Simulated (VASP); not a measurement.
# ZnPt3 (Pm-3m) in VASP: a series of runs

The runs below take ZnPt3 through single point, with PBEsol.

Everything below comes from runs of VASP 6.6.1. Logs are shortened: lines on timing, memory, paths and dates and some standing lists are left out, and cuts for length are marked.

**1. The crystal as given**

Symmetry: Pm-3m, No. 221, cubic system. The conventional cell has a = 3.788 Å, b = 3.788 Å, c = 3.788 Å, α = 90.00°, β = 90.00°, γ = 90.00°. Zn (site symmetry m-3m) has 12 Pt at 2.68 Å as nearest neighbours. Around Pt (site symmetry 4/mmm) lie 4 Zn at 2.68 Å and 8 Pt at 2.68 Å.

**2. Single point, PBEsol**

Input file INCAR:

```
SYSTEM = ZnPt3
PREC = Accurate ; ENCUT = 520
EDIFF = 1E-7 ; ISMEAR = -1
SIGMA = 0.1 ; LREAL = .False.
LASPH = .True. ; NELM = 100
ALGO = Normal ; ISIF = 2
LWAVE = .False. ; LCHARG = .True.
GGA = PS ; LELF = .True.
LVHAR = .True. ; NBANDS = 29
```

Input file KPOINTS:

```
Automatic mesh
0
Gamma
  6 6 6
  0 0 0
```

Input file POSCAR:

```
ZnPt3
1.0
    3.7882997895      0.0000000000      0.0000000000
    0.0000000000      3.7882997895      0.0000000000
    0.0000000000      0.0000000000      3.7882997895
Zn Pt
1 3
Direct
    0.0000000000      0.0000000000      0.0000000000
    0.0000000000      0.5000000000      0.5000000000
    0.5000000000      0.0000000000      0.5000000000
    0.5000000000      0.5000000000      0.0000000000
```

Potentials or basis: VASP PAW PBE potentials, release 64 (Zn, Pt).

The run is started by

```bash
cat potpaw_PBE.64/Zn/POTCAR potpaw_PBE.64/Pt/POTCAR > POTCAR
mpirun -np 1 vasp_std > vasp.out
```

OUTCAR:

```text
SYSTEM = ZnPt3
   PREC = Accurate
   ENCUT = 520
   EDIFF = 1E-7
   ISMEAR = -1
   LREAL = .False.
   LASPH = .True.
   NELM = 100
   ISIF = 2
   GGA = PS

 ion  position               nearest neighbor table
   1  0.000  0.000  0.000-   2 2.68   3 2.68   4 2.68   2 2.68   3 2.68   2 2.68   4 2.68   2 2.68
                             3 2.68   4 2.68   3 2.68   4 2.68
   2  0.000  0.500  0.500-   1 2.68   3 2.68   4 2.68   1 2.68   4 2.68   1 2.68   3 2.68   1 2.68
                             3 2.68   4 2.68   4 2.68   3 2.68
   3  0.500  0.000  0.500-   1 2.68   2 2.68   4 2.68   1 2.68   4 2.68   2 2.68   4 2.68   4 2.68
                             1 2.68   2 2.68   1 2.68   2 2.68
   4  0.500  0.500  0.000-   1 2.68   2 2.68   3 2.68   2 2.68   3 2.68   1 2.68   3 2.68   3 2.68
                             1 2.68   2 2.68   2 2.68   1 2.68

  LATTYP: Found a simple cubic cell.
 ALAT       =     3.7882997895

  Lattice vectors:

 A1 = (   3.7882997895,   0.0000000000,   0.0000000000)
 A2 = (   0.0000000000,   3.7882997895,   0.0000000000)
 A3 = (   0.0000000000,   0.0000000000,   3.7882997895)

Analysis of symmetry for initial positions (statically):
=====================================================================
 Subroutine PRICEL returns:
 Original cell was already a primitive cell.

 Routine SETGRP: Setting up the symmetry group for a
 simple cubic supercell.

 Subroutine GETGRP returns: Found 48 space group operations
 (whereof 48 operations were pure point group operations)
 out of a pool of 48 trial point group operations.

The static configuration has the point symmetry O_h .

Analysis of symmetry for dynamics (positions and initial velocities):
=====================================================================
 Subroutine PRICEL returns:
 Original cell was already a primitive cell.

 Routine SETGRP: Setting up the symmetry group for a
 simple cubic supercell.

 Subroutine GETGRP returns: Found 48 space group operations
 (whereof 48 operations were pure point group operations)
 out of a pool of 48 trial point group operations.

The dynamic configuration has the point symmetry O_h .

 Subroutine INISYM returns: Found 48 space group operations
 (whereof 48 operations are pure point group operations),
 and found     1 'primitive' translations

----------------------------------------------------------------------------------------

                                     Primitive cell

  volume of cell :      54.3667

  direct lattice vectors                    reciprocal lattice vectors
     3.788299789  0.000000000  0.000000000     0.263970661  0.000000000  0.000000000
     0.000000000  3.788299789  0.000000000     0.000000000  0.263970661  0.000000000
     0.000000000  0.000000000  3.788299789     0.000000000  0.000000000  0.263970661

  length of vectors
     3.788299789  3.788299789  3.788299789     0.263970661  0.263970661  0.263970661

  position of ions in fractional coordinates (direct lattice)
     0.000000000  0.000000000  0.000000000
     0.000000000  0.500000000  0.500000000
     0.500000000  0.000000000  0.500000000
     0.500000000  0.500000000  0.000000000

  ion indices of the primitive-cell ions
   primitive index   ion index
                 1           1
                 2           2
                 3           3
                 4           4

----------------------------------------------------------------------------------------

 KPOINTS: Automatic mesh

Automatic generation of k-mesh.
 Grid dimensions read from file:
 generate k-points for:    6    6    6

 Generating k-lattice:

  Cartesian coordinates                     Fractional coordinates (reciprocal lattice)
     0.043995110  0.000000000  0.000000000     0.166666667  0.000000000  0.000000000
     0.000000000  0.043995110  0.000000000     0.000000000  0.166666667  0.000000000
     0.000000000  0.000000000  0.043995110     0.000000000  0.000000000  0.166666667

  Length of vectors
     0.043995110  0.043995110  0.043995110

  Shift w.r.t. Gamma in fractional coordinates (k-lattice)
     0.000000000  0.000000000  0.000000000

 Subroutine IBZKPT returns following result:
 ===========================================

 Found     20 irreducible k-points:

 Following reciprocal coordinates:
            Coordinates               Weight
  0.000000  0.000000  0.000000      1.000000
  0.166667  0.000000  0.000000      6.000000
  0.333333  0.000000  0.000000      6.000000
  0.500000  0.000000  0.000000      3.000000
  0.166667  0.166667  0.000000     12.000000
  0.333333  0.166667  0.000000     24.000000
[... 12 lines left out ...]
  0.500000  0.500000  0.333333      6.000000
  0.500000  0.500000  0.500000      1.000000
   k-points           NKPTS =     20   k-points in BZ     NKDIM =     20   number of bands    NBANDS=     29
   number of dos      NEDOS =    301   number of ions     NIONS =      4
   total plane-waves  NPLWV =  21952
   dimension x,y,z NGX =    28 NGY =   28 NGZ =   28
   dimension x,y,z NGXF=    56 NGYF=   56 NGZF=   56
   ions per type =               1   3
   NGX,Y,Z   is equivalent  to a cutoff of  12.29, 12.29, 12.29 a.u.
   NGXF,Y,Z  is equivalent  to a cutoff of  24.58, 24.58, 24.58 a.u.
 SYSTEM =  ZnPt3
   PREC   = accura    normal or accurate (medium, high low for compatibility)
   ISTART =      0    job   : 0-new  1-cont  2-samecut
   ICHARG =      2    charge: 1-file 2-atom 10-const
   ISPIN  =      1    spin polarized calculation?
   LNONCOLLINEAR =      F non collinear calculations
   LSORBIT =      F    spin-orbit coupling
   LASPH  =      T    aspherical Exc in radial PAW
   ENCUT  =  520.0 eV  38.22 Ry    6.18 a.u.   7.04  7.04  7.04*2*pi/ulx,y,z
   NELM   =    100;   NELMIN=  2; NELMDL= -5     # of ELM steps
   EDIFF  = 0.1E-06   stopping-criterion for ELM
   LREAL  =      F    real-space projection
   EDIFFG = 0.1E-05   stopping-criterion for IOM
   NSW    =      0    number of steps for IOM
   IBRION =     -1    ionic relax: 0-MD 1-quasi-New 2-CG
   NFREE  =      0    steps in history (QN), initial steepest desc. (CG)
   ISIF   =      2    stress and relaxation
   ISYM   =      2    0-nonsym 1-usesym 2-fastsym
   POTIM  = 0.5000    time-step for ionic-motion
   TEBEG  =    0.0;   TEEND  =   0.0 temperature during run
   PSTRESS=    0.0 pullay stress
   NELECT =      42.0000    total number of electrons
   NUPDOWN=      -1.0000    fix difference up-down
   EMIN   =  10.00;   EMAX   =-10.00  energy-range for DOS
   EFERMI =   0.00;   METHOD = LEGACY
   ISMEAR =    -1;   SIGMA  =   0.10  broadening in eV -4-tet -1-fermi 0-gaus
   EFERMI_NEDOS =   21; number of points for ismear=-14 and -15
   IALGO  =     38    algorithm
   IMIX   =      4    mixing-type and parameters
     AMIX     =   0.40;   BMIX     =  1.00
     AMIX_MAG =   1.60;   BMIX_MAG =  1.00
  volume/ion in A,a.u.               =      13.59        91.72
  Fermi-wavevector in a.u.,A,eV,Ry     =   1.502151  2.838654 30.700969  2.256458
  Thomas-Fermi vector in A             =   2.613429
   LORBIT       =      0    0 simple, 1 ext, 2 COOP (PROOUT), +10 PAW based schemes
   GGA     = PS    functional components
   LHFCALC =     F    Hartree Fock is set to
   AEXX    =    0.0000 exact exchange contribution
   IVDW    =     0    specifies the selected vdW correction
   LEPSILON=     F    determine dielectric tensor
   LRPA    =     F    only Hartree local field effects (RPA)
 non-spin polarized calculation
  energy-cutoff  :      520.00
  volume of cell :       54.37
 maximum number of plane-waves:      1492
   NGX = 15   NGY = 15   NGZ = 15

 number of electron      42.0000002 magnetization

 Free energy of the ion-electron system (eV)
  ---------------------------------------------------
  ext. energy  EPLUGINS =         0.00000000
  ---------------------------------------------------
  free energy    TOTEN  =       -23.57918047 eV

  energy without entropy =      -23.48213174  energy(sigma->0) =      -23.53065611

 E-fermi :  10.4292     XC(G=0): -13.7860

 val. band max:       10.4237783203   @ k =   0.5000   0.5000   0.3333
 cond. band min:      10.4458363526   @ k =   0.1667   0.0000   0.0000
 fundamental gap:      0.0220580322
 Fermi energy:        10.4292380554

 k-point     1 :       0.0000    0.0000    0.0000
  band No.  band energies     occupation
      1      -0.6399      2.00000
      2       2.3936      2.00000
      3       2.4423      2.00000
      4       2.4423      2.00000
      5       2.7304      2.00000
      6       2.7304      2.00000
[... 21 lines left out ...]
     28      20.6072      0.00000
     29      20.6072      0.00000

 k-point     2 :       0.1667    0.0000    0.0000
  band No.  band energies     occupation
      1      -0.2590      2.00000
      2       2.5352      2.00000
      3       2.6085      2.00000
      4       2.6695      2.00000
      5       2.8223      2.00000
      6       2.8711      2.00000
[... 21 lines left out ...]
     28      20.8164      0.00000
     29      20.8164      0.00000

 k-point     3 :       0.3333    0.0000    0.0000
  band No.  band energies     occupation
      1       0.8028      2.00000
      2       2.6816      2.00000
      3       2.9434      2.00000
      4       3.0380      2.00000
      5       3.2098      2.00000
      6       3.2098      2.00000
[... 21 lines left out ...]
     28      19.8581      0.00000
     29      20.9640      0.00000

 k-point     4 :       0.5000    0.0000    0.0000
  band No.  band energies     occupation
      1       2.0614      2.00000
      2       2.2527      2.00000
      3       3.1079      2.00000
      4       3.1716      2.00000
      5       3.4270      2.00000
      6       3.4270      2.00000
[... 469 lines left out ...]
     28      18.5858      0.00000
     29      25.1369      0.00000

 k-point    19 :       0.5000    0.5000    0.3333
  band No.  band energies     occupation
      1       2.4610      2.00000
      2       2.4610      2.00000
      3       2.4717      2.00000
      4       2.4797      2.00000
      5       3.5167      2.00000
      6       3.5853      2.00000
[... 21 lines left out ...]
     28      17.1433      0.00000
     29      25.2136      0.00000

 k-point    20 :       0.5000    0.5000    0.5000
  band No.  band energies     occupation
      1       2.2375      2.00000
      2       2.2996      2.00000
      3       2.2996      2.00000
      4       2.2996      2.00000
      5       3.5537      2.00000
      6       3.5537      2.00000
[... 21 lines left out ...]
     28      16.0903      0.00000
     29      25.4283      0.00000

------------------------ aborting loop because EDIFF is reached ----------------------------------------

  FORCE on cell =-STRESS in cart. coord.  units (eV):
  Direction    XX          YY          ZZ          XY          YZ          ZX
  --------------------------------------------------------------------------------------
  -------------------------------------------------------------------------------------
  Total        6.8292637      6.8292637      6.8292637      0.0000000     -0.0000000     -0.0000000
  in kB      201.2572094    201.2572094    201.2572094      0.0000000     -0.0000000     -0.0000000
  external PRESSURE =     201.2572094 kB  Pullay stress =       0.0000000 kB

 VOLUME and BASIS-vectors are now :
 -----------------------------------------------------------------------------
  energy-cutoff  :      520.00
  volume of cell :       54.37
      direct lattice vectors                 reciprocal lattice vectors
     3.788299789  0.000000000  0.000000000     0.263970661  0.000000000  0.000000000
     0.000000000  3.788299789  0.000000000     0.000000000  0.263970661  0.000000000
     0.000000000  0.000000000  3.788299789     0.000000000  0.000000000  0.263970661

 POSITION                                       TOTAL-FORCE (eV/Angst)
 -----------------------------------------------------------------------------------
      0.00000      0.00000      0.00000         0.000000      0.000000      0.000000
      0.00000      1.89415      1.89415         0.000000      0.000000      0.000000
      1.89415      0.00000      1.89415         0.000000      0.000000      0.000000
      1.89415      1.89415      0.00000         0.000000      0.000000      0.000000
 -----------------------------------------------------------------------------------
    total drift:                               -0.000000      0.000000      0.000000

  FREE ENERGIE OF THE ION-ELECTRON SYSTEM (eV)
  ---------------------------------------------------
  free  energy   TOTEN  =       -23.5791804733 eV

  energy  without entropy=      -23.4821317380  energy(sigma->0) =      -23.53065611
```

It took 15 s on 1 thread of Intel Xeon 6975P-C (Granite Rapids), shared host; peak memory 0.17 GiB.

Results:

```
Free energy            : -23.5792 eV
Pressure               : 20.1 GPa
Band gap on the k mesh : none (metal or under the smearing width)
```

Caveat: so large a pressure means that the cell lies far from this level's equilibrium, or that cutoff or potentials fall short; the potentials were made for another functional, which shifts forces and pressure. Spin-orbit coupling is left out, which matters for the levels of Pt.

**3. Single point, PBEsol**

This run uses another cell than the first one, of 14.02 Å³/atom, 1.032 times its volume.

Input file INCAR:

```
SYSTEM = ZnPt3
  PREC = Accurate
  ENCUT = 520
  EDIFF = 1E-6
  ISMEAR = -1
  SIGMA = 0.1
  LREAL = .FALSE.
  LASPH = .TRUE.
  NELM = 60
  ALGO = Normal
  ISIF = 2
  LWAVE = .FALSE.
  LCHARG = .FALSE.
  GGA = PS
  NBANDS = 29
```

Input file KPOINTS:

```
Automatic mesh
0
G
  6 6 6
  0 0 0
```

Input file POSCAR:

```
ZnPt3
1.0
    3.8278187173      0.0000000000      0.0000000000
    0.0000000000      3.8278187173      0.0000000000
    0.0000000000      0.0000000000      3.8278187173
Zn Pt
1 3
Direct
    0.0000000000      0.0000000000      0.0000000000
    0.0000000000      0.5000000000      0.5000000000
    0.5000000000      0.0000000000      0.5000000000
    0.5000000000      0.5000000000      0.0000000000
```

Potentials or basis: VASP PAW PBE potentials, release 64 (Zn, Pt).

The run is started by

```bash
cat potpaw_PBE.64/Zn/POTCAR potpaw_PBE.64/Pt/POTCAR > POTCAR
mpirun -np 1 vasp_std > vasp.out
```

Wall time 13 s (1 thread of Intel Xeon 6975P-C (Granite Rapids), shared host); peak memory 0.17 GiB.

The run converged. Its results:

| Property | Result |
| --- | --- |
| Free energy | -23.7406 eV |
| Pressure | 10.0 GPa |
| Band gap on the k mesh | none (metal or under the smearing width) |

Levels at points of the mesh, in eV from the Fermi level:
```csv
k point,band 17,band 18,band 19,band 20,band 21,band 22,band 23,band 24,band 25,band 26
"(0.00, 0.00, 0.00)",-0.71,0.36,0.85,0.85,0.85,1.04,1.04,1.04,7.37,8.63
"(0.50, 0.00, 0.00)",-2.37,-2.09,-2.09,-1.85,-0.61,0.86,5.34,7.21,7.21,7.24
"(0.50, 0.50, 0.00)",-2.57,-2.55,-1.69,-1.41,-1.38,0.09,2.15,2.15,8.36,10.69
"(0.50, 0.50, 0.50)",-1.39,-1.39,-1.32,-1.32,-0.47,0.36,0.36,0.36,4.71,5.42
```

Caveat: the PAW data sets were made with another functional, which shifts forces and pressure a little. The run has no spin-orbit coupling, so splittings on Pt are missing.

**4. Single point, PBEsol**

This run uses another cell than the first one, of 14.27 Å³/atom, 1.050 times its volume.

Input file INCAR:

```
PREC     = Accurate       # precision mode
ENCUT    = 520            # plane-wave cutoff, eV
EDIFF    = 1E-7           # SCF threshold, eV
ISMEAR   = -1             # smearing method
SIGMA    = 0.1            # smearing width, eV
LREAL    = False          # projectors in reciprocal space
LASPH    = True           # aspherical terms in the spheres
NELM     = 100            # most SCF steps
ALGO     = Normal         # electronic algorithm
ISIF     = 2              # what is computed and relaxed
LWAVE    = False          # write WAVECAR
LCHARG   = False          # write CHGCAR
GGA      = PS             # functional
NBANDS   = 29             # bands
```

Input file KPOINTS:

```
regular mesh
0
Gamma
  6 6 6
```

Input file POSCAR:

```
ZnPt3
1.0
    3.8504218527      0.0000000000      0.0000000000
    0.0000000000      3.8504218527      0.0000000000
    0.0000000000      0.0000000000      3.8504218527
Zn Pt
1 3
Direct
    0.0000000000      0.0000000000      0.0000000000
    0.0000000000      0.5000000000      0.5000000000
    0.5000000000      0.0000000000      0.5000000000
    0.5000000000      0.5000000000      0.0000000000
```

The run is started by

```bash
cat potpaw_PBE.64/Zn/POTCAR potpaw_PBE.64/Pt/POTCAR > POTCAR
mpirun -np 1 vasp_std > vasp.out
```

Wall time 26 s (1 thread of Intel Xeon 6975P-C (Granite Rapids), shared host); peak memory 0.18 GiB.

The run converged. Its results:

* Free energy: -23.7880 eV
* Pressure: 5.0 GPa
* Band gap on the k mesh: none (metal or under the smearing width)

Levels at points of the mesh, in eV from the Fermi level:
```csv
k point,band 18,band 19,band 20,band 21,band 22,band 23,band 24,band 25
"(0.00, 0.00, 0.00)",0.34,0.82,0.82,0.82,1.08,1.08,1.08,7.20
"(0.50, 0.00, 0.00)",-2.03,-2.03,-1.80,-0.60,0.82,5.26,7.13,7.13
"(0.50, 0.50, 0.00)",-2.48,-1.64,-1.38,-1.36,0.10,2.09,2.09,8.28
"(0.50, 0.50, 0.50)",-1.31,-1.29,-1.29,-0.41,0.35,0.35,0.35,4.59
```

Caveat: the PAW data sets were made with another functional, which shifts forces and pressure a little. Spin-orbit coupling is left out, which matters for the levels of Pt.

**5. Single point, PBEsol**

This run uses another cell than the first one, of 14.55 Å³/atom, 1.070 times its volume.

Input file INCAR:

```
SYSTEM = ZnPt3
PREC = Accurate ; ENCUT = 520
EDIFF = 1E-6 ; ISMEAR = -1
SIGMA = 0.1 ; LREAL = .False.
LASPH = .True. ; NELM = 80
ALGO = Normal ; ISIF = 2
LWAVE = .False. ; LCHARG = .True.
GGA = PS ; LELF = .True.
LVHAR = .True. ; NBANDS = 29
```

Input file KPOINTS:

```
regular mesh
0
Gamma
  6 6 6
  0 0 0
```

Input file POSCAR:

```
ZnPt3
1.0
    3.8753090986      0.0000000000      0.0000000000
    0.0000000000      3.8753090986      0.0000000000
    0.0000000000      0.0000000000      3.8753090986
Zn Pt
1 3
Direct
    0.0000000000      0.0000000000      0.0000000000
    0.0000000000      0.5000000000      0.5000000000
    0.5000000000      0.0000000000      0.5000000000
    0.5000000000      0.5000000000      0.0000000000
```

The run is started by

```bash
cat potpaw_PBE.64/Zn/POTCAR potpaw_PBE.64/Pt/POTCAR > POTCAR
mpirun -np 1 vasp_std > vasp.out
```

It took 18 s on 1 thread of Intel Xeon 6975P-C (Granite Rapids), shared host; peak memory 0.18 GiB.

It converged, with:

- Free energy: -23.8059 eV
- Pressure: -0.1 GPa
- Band gap on the k mesh: none (metal or under the smearing width)

Levels at points of the mesh, in eV from the Fermi level:
```tsv
k point	band 18	band 19	band 20	band 21	band 22	band 23	band 24	band 25
(0.00, 0.00, 0.00)	0.33	0.79	0.79	0.79	1.12	1.12	1.12	7.02
(0.50, 0.00, 0.00)	-1.97	-1.97	-1.75	-0.59	0.79	5.17	7.05	7.05
(0.50, 0.50, 0.00)	-2.40	-1.59	-1.34	-1.33	0.10	2.04	2.04	8.18
(0.50, 0.50, 0.50)	-1.23	-1.23	-1.23	-0.35	0.33	0.33	0.33	4.47
```

Caveat: the PAW data sets were made with another functional, which shifts forces and pressure a little.

**6. Summary**

```csv
cell,gap on the mesh (eV),pressure (GPa)
"Pm-3m, 13.59 Å³/atom",none,20.1
"Pm-3m, 14.02 Å³/atom",none,10.0
"Pm-3m, 14.27 Å³/atom",none,5.0
"Pm-3m, 14.55 Å³/atom",none,-0.1
```

Alike in all rows: task single point; level PBEsol; potentials or basis VASP PAW PBE potentials, release 64 (Zn, Pt); no spin polarisation; k mesh 6 × 6 × 6; cutoff (eV) 520; smearing fermi-dirac 0.1 eV.

Every run on the cell as given and a fine mesh finds a metal.

Caveats: the PAW data sets were made with another functional, which shifts forces and pressure a little (some runs); so large a pressure means that the cell lies far from this level's equilibrium, or that cutoff or potentials fall short (some runs); the potentials were made for another functional, which shifts forces and pressure (some runs).

Absolute energies hang on the potentials; compare differences alone.
